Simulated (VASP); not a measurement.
# TcRu (P-6m2) in VASP: single point with r2SCAN

Aim: the single point of TcRu with r2SCAN.

Everything below comes from runs of VASP 6.6.1. Logs are shortened: lines on timing, memory, paths and dates and some standing lists are left out, and cuts for length are marked.

## 1. The cell of the first run

It takes space group P-6m2 (No. 187, hexagonal). The conventional cell has a = 2.725 Å, b = 2.725 Å, c = 4.313 Å, α = 90.00°, β = 90.00°, γ = 120.00°. Tc (site symmetry -6m2) has 6 Ru at 2.67 Å and 6 Tc at 2.72 Å within 3.5 Å. Ru (site symmetry -6m2) has 6 Tc at 2.67 Å and 6 Ru at 2.72 Å within 3.5 Å.

## 2. Single point, r2SCAN

Contents of POSCAR:

```
TcRu
1.0
    2.7248630000      0.0000000000      0.0000000000
   -1.3624315000      2.3598005798      0.0000000000
    0.0000000000      0.0000000000      4.3128940000
Tc Ru
1 1
Direct
    0.0000000000      0.0000000000      0.0000000000
    0.3333330000      0.6666670000      0.5000000000
```

Contents of INCAR.step1:

```
SYSTEM = TcRu
PREC = Accurate ; ENCUT = 660
ISMEAR = -1 ; SIGMA = 0.05
LREAL = .False. ; LASPH = .True.
NELM = 120 ; NBANDS = 22
GGA = PE ; ALGO = Normal
EDIFF = 1E-5 ; LWAVE = .True.
LCHARG = .False. ; GGA_COMPAT = .False.
```

Contents of INCAR.step2:

```
SYSTEM = TcRu
PREC = Accurate ; ENCUT = 660
EDIFF = 1E-6 ; ISMEAR = -1
SIGMA = 0.05 ; LREAL = .False.
LASPH = .True. ; NELM = 120
ALGO = Normal ; ISIF = 2
LWAVE = .False. ; LCHARG = .False.
METAGGA = R2SCAN ; LMIXTAU = .True.
NBANDS = 22 ; ISTART = 1
GGA_COMPAT = .False.
```

Contents of KPOINTS:

```
Automatic mesh
0
Gamma
  12 12 7
  0 0 0
```

Potentials or basis: VASP PAW PBE potentials, release 64 (Tc_sv, Ru_sv).

Command:

```sh
$ cat potpaw_PBE.64/Tc_sv/POTCAR potpaw_PBE.64/Ru_sv/POTCAR > POTCAR
$ cp INCAR.step1 INCAR
$ mpirun -np 1 vasp_std > vasp.out
$ cp INCAR.step2 INCAR
$ mpirun -np 1 vasp_std > vasp.out
```

OUTCAR:

```text
SYSTEM = TcRu
   PREC = Accurate
   ENCUT = 660
   EDIFF = 1E-6
   ISMEAR = -1
   LREAL = .False.
   LASPH = .True.
   NELM = 120
   ISIF = 2
   METAGGA = R2SCAN
   ISTART = 1

 ion  position               nearest neighbor table
   1  0.000  0.000  0.000-   2 2.67   2 2.67   2 2.67   2 2.67   2 2.67   2 2.67
   2  0.333  0.667  0.500-   1 2.67   1 2.67   1 2.67   1 2.67   1 2.67   1 2.67

  LATTYP: Found a hexagonal cell.
 ALAT       =     2.7248630000
 C/A-ratio  =     1.5827929698

  Lattice vectors:

 A1 = (   2.7248630000,   0.0000000000,   0.0000000000)
 A2 = (  -1.3624315000,   2.3598005798,   0.0000000000)
 A3 = (   0.0000000000,   0.0000000000,   4.3128940000)

Analysis of symmetry for initial positions (statically):
=====================================================================
 Subroutine PRICEL returns:
 Original cell was already a primitive cell.

 Routine SETGRP: Setting up the symmetry group for a
 hexagonal supercell.

 Subroutine GETGRP returns: Found 12 space group operations
 (whereof 12 operations were pure point group operations)
 out of a pool of 24 trial point group operations.

The static configuration has the point symmetry D_3h.

Analysis of symmetry for dynamics (positions and initial velocities):
=====================================================================
 Subroutine PRICEL returns:
 Original cell was already a primitive cell.

 Routine SETGRP: Setting up the symmetry group for a
 hexagonal supercell.

 Subroutine GETGRP returns: Found 12 space group operations
 (whereof 12 operations were pure point group operations)
 out of a pool of 24 trial point group operations.

The dynamic configuration has the point symmetry D_3h.

 Subroutine INISYM returns: Found 12 space group operations
 (whereof 12 operations are pure point group operations),
 and found     1 'primitive' translations

----------------------------------------------------------------------------------------

                                     Primitive cell

  volume of cell :      27.7325

  direct lattice vectors                    reciprocal lattice vectors
     2.724863000  0.000000000  0.000000000     0.366990928  0.211882311  0.000000000
    -1.362431500  2.359800580  0.000000000     0.000000000  0.423764622  0.000000000
[... 79 lines left out ...]
   ISPIN  =      1    spin polarized calculation?
   LNONCOLLINEAR =      F non collinear calculations
   LSORBIT =      F    spin-orbit coupling
   LASPH  =      T    aspherical Exc in radial PAW
   ENCUT  =  660.0 eV  48.51 Ry    6.96 a.u.   5.71  5.71  9.03*2*pi/ulx,y,z
   NELM   =    120;   NELMIN=  2; NELMDL=  0     # of ELM steps
   EDIFF  = 0.1E-05   stopping-criterion for ELM
   LREAL  =      F    real-space projection
   EDIFFG = 0.1E-04   stopping-criterion for IOM
   NSW    =      0    number of steps for IOM
   IBRION =     -1    ionic relax: 0-MD 1-quasi-New 2-CG
   NFREE  =      0    steps in history (QN), initial steepest desc. (CG)
   ISIF   =      2    stress and relaxation
   ISYM   =      2    0-nonsym 1-usesym 2-fastsym
   POTIM  = 0.5000    time-step for ionic-motion
   TEBEG  =    0.0;   TEEND  =   0.0 temperature during run
   PSTRESS=    0.0 pullay stress
   NELECT =      31.0000    total number of electrons
   NUPDOWN=      -1.0000    fix difference up-down
   EMIN   =  10.00;   EMAX   =-10.00  energy-range for DOS
   EFERMI =   0.00;   METHOD = LEGACY
   ISMEAR =    -1;   SIGMA  =   0.05  broadening in eV -4-tet -1-fermi 0-gaus
   EFERMI_NEDOS =   21; number of points for ismear=-14 and -15
   IALGO  =     38    algorithm
   IMIX   =      4    mixing-type and parameters
     AMIX     =   0.40;   BMIX     =  1.00
     AMIX_MAG =   1.60;   BMIX_MAG =  1.00
  volume/ion in A,a.u.               =      13.87        93.57
  Fermi-wavevector in a.u.,A,eV,Ry     =   1.699023  3.210687 39.275633  2.886678
  Thomas-Fermi vector in A             =   2.779415
   LORBIT       =      0    0 simple, 1 ext, 2 COOP (PROOUT), +10 PAW based schemes
   METAGGA = R2SCAN    functional components
   LHFCALC =     F    Hartree Fock is set to
   AEXX    =    0.0000 exact exchange contribution
   IVDW    =     0    specifies the selected vdW correction
   LEPSILON=     F    determine dielectric tensor
   LRPA    =     F    only Hartree local field effects (RPA)
 non-spin polarized calculation
  energy-cutoff  :      660.00
  volume of cell :       27.73
 maximum number of plane-waves:      1087
 NGX is ok and might be reduce to    24
   NGX = 11   NGY = 11   NGZ = 19

 number of electron      31.0000000 magnetization

 Free energy of the ion-electron system (eV)
  ---------------------------------------------------
  ext. energy  EPLUGINS =         0.00000000
  ---------------------------------------------------
  free energy    TOTEN  =       -51.57377661 eV

  energy without entropy =      -51.56196365  energy(sigma->0) =      -51.56787013

 E-fermi :  14.9946     XC(G=0): -15.4317

 val. band max:       14.9798522859   @ k =   0.2500  -0.0000   0.0000
 cond. band min:      15.0406550199   @ k =   0.0833   0.0000   0.1429
 fundamental gap:      0.0608027340
 Fermi energy:        14.9946261809

 k-point     1 :       0.0000    0.0000    0.0000
  band No.  band energies     occupation
      1     -59.9922      2.00000
      2     -54.0267      2.00000
      3     -29.3394      2.00000
      4     -28.7914      2.00000
      5     -28.7914      2.00000
      6     -25.2412      2.00000
[... 589 lines left out ...]
     21      27.3447      0.00000
     22      28.1200      0.00000

 [... further k-points ...]

------------------------ aborting loop because EDIFF is reached ----------------------------------------

  FORCE on cell =-STRESS in cart. coord.  units (eV):
  Direction    XX          YY          ZZ          XY          YZ          ZX
  --------------------------------------------------------------------------------------
  -------------------------------------------------------------------------------------
  Total       -0.0967458     -0.0967458     -0.1762219      0.0000000     -0.0000000      0.0000000
  in kB       -5.5892541     -5.5892541    -10.1807979      0.0000000     -0.0000000      0.0000000
  external PRESSURE =      -7.1197687 kB  Pullay stress =       0.0000000 kB

 VOLUME and BASIS-vectors are now :
 -----------------------------------------------------------------------------
  energy-cutoff  :      660.00
  volume of cell :       27.73
      direct lattice vectors                 reciprocal lattice vectors
     2.724863000  0.000000000  0.000000000     0.366990928  0.211882311  0.000000000
    -1.362431500  2.359800580  0.000000000     0.000000000  0.423764622  0.000000000
     0.000000000  0.000000000  4.312894000     0.000000000  0.000000000  0.231862874

 POSITION                                       TOTAL-FORCE (eV/Angst)
 -----------------------------------------------------------------------------------
      0.00000      0.00000      0.00000        -0.000000      0.000000      0.000000
     -0.00000      1.57320      2.15645         0.000000      0.000000      0.000000
 -----------------------------------------------------------------------------------
    total drift:                                0.003834     -0.002214      0.000000

  FREE ENERGIE OF THE ION-ELECTRON SYSTEM (eV)
  ---------------------------------------------------
  free  energy   TOTEN  =       -51.5737766105 eV

  energy  without entropy=      -51.5619636514  energy(sigma->0) =      -51.56787013
```

OSZICAR.step1:

```text
N       E                     dE             d eps       ncg     rms          rms(c)
DAV:   1     0.414464178967E+03    0.41446E+03   -0.22325E+04  3344   0.186E+03
DAV:   2    -0.206741000234E+01   -0.41653E+03   -0.40071E+03  3794   0.555E+02
DAV:   3    -0.202990282319E+02   -0.18232E+02   -0.17719E+02  4502   0.114E+02
DAV:   4    -0.210184939567E+02   -0.71947E+00   -0.71836E+00  4588   0.184E+01
DAV:   5    -0.210282762103E+02   -0.97823E-02   -0.97807E-02  4250   0.210E+00    0.123E+02
DAV:   6    -0.198472991598E+02    0.11810E+01   -0.30028E+00  3832   0.152E+01    0.621E+01
DAV:   7    -0.205080639377E+02   -0.66076E+00   -0.27127E+00  4302   0.106E+01    0.220E+01
DAV:   8    -0.199774194770E+02    0.53064E+00   -0.42456E+00  4366   0.147E+01    0.449E+00
DAV:   9    -0.197692401337E+02    0.20818E+00   -0.60301E-01  3902   0.600E+00    0.144E+00
DAV:  10    -0.197694240690E+02   -0.18394E-03   -0.84902E-03  3862   0.756E-01    0.627E-01
DAV:  11    -0.197692682215E+02    0.15585E-03   -0.66033E-04  5070   0.216E-01    0.269E-01
DAV:  12    -0.197692621323E+02    0.60891E-05   -0.37083E-05  3868   0.552E-02
   1 F= -.19769262E+02 E0= -.19762861E+02  d E =-.128032E-01
```

Run time: 3.8 min. Hardware: 1 thread of AMD EPYC 7R43 (Zen 3), shared host; peak memory 0.17 GiB.

Results:

| Quantity | Value |
| --- | --- |
| Free energy | -51.5738 eV |
| Pressure | -0.7 GPa |
| Band gap on the k mesh | zero (an odd number of electrons rules out a gap without spin polarisation) |

Stress tensor (GPa, compression positive):
```
-0.56  0.00  0.00
 0.00 -0.56  0.00
 0.00  0.00 -1.02
```

Levels at points of the mesh, in eV from the Fermi level:
| k point | band 13 | band 14 | band 15 | band 16 | band 17 | band 18 |
| --- | --- | --- | --- | --- | --- | --- |
| (0.00, 0.00, 0.00) | -1.97 | -1.28 | -1.28 | -0.94 | -0.94 | 1.65 |
| (0.50, 0.00, 0.00) | -1.64 | -1.48 | -0.98 | 1.77 | 2.83 | 3.20 |

Caveat: the PAW data sets were made with another functional, which shifts forces and pressure a little.
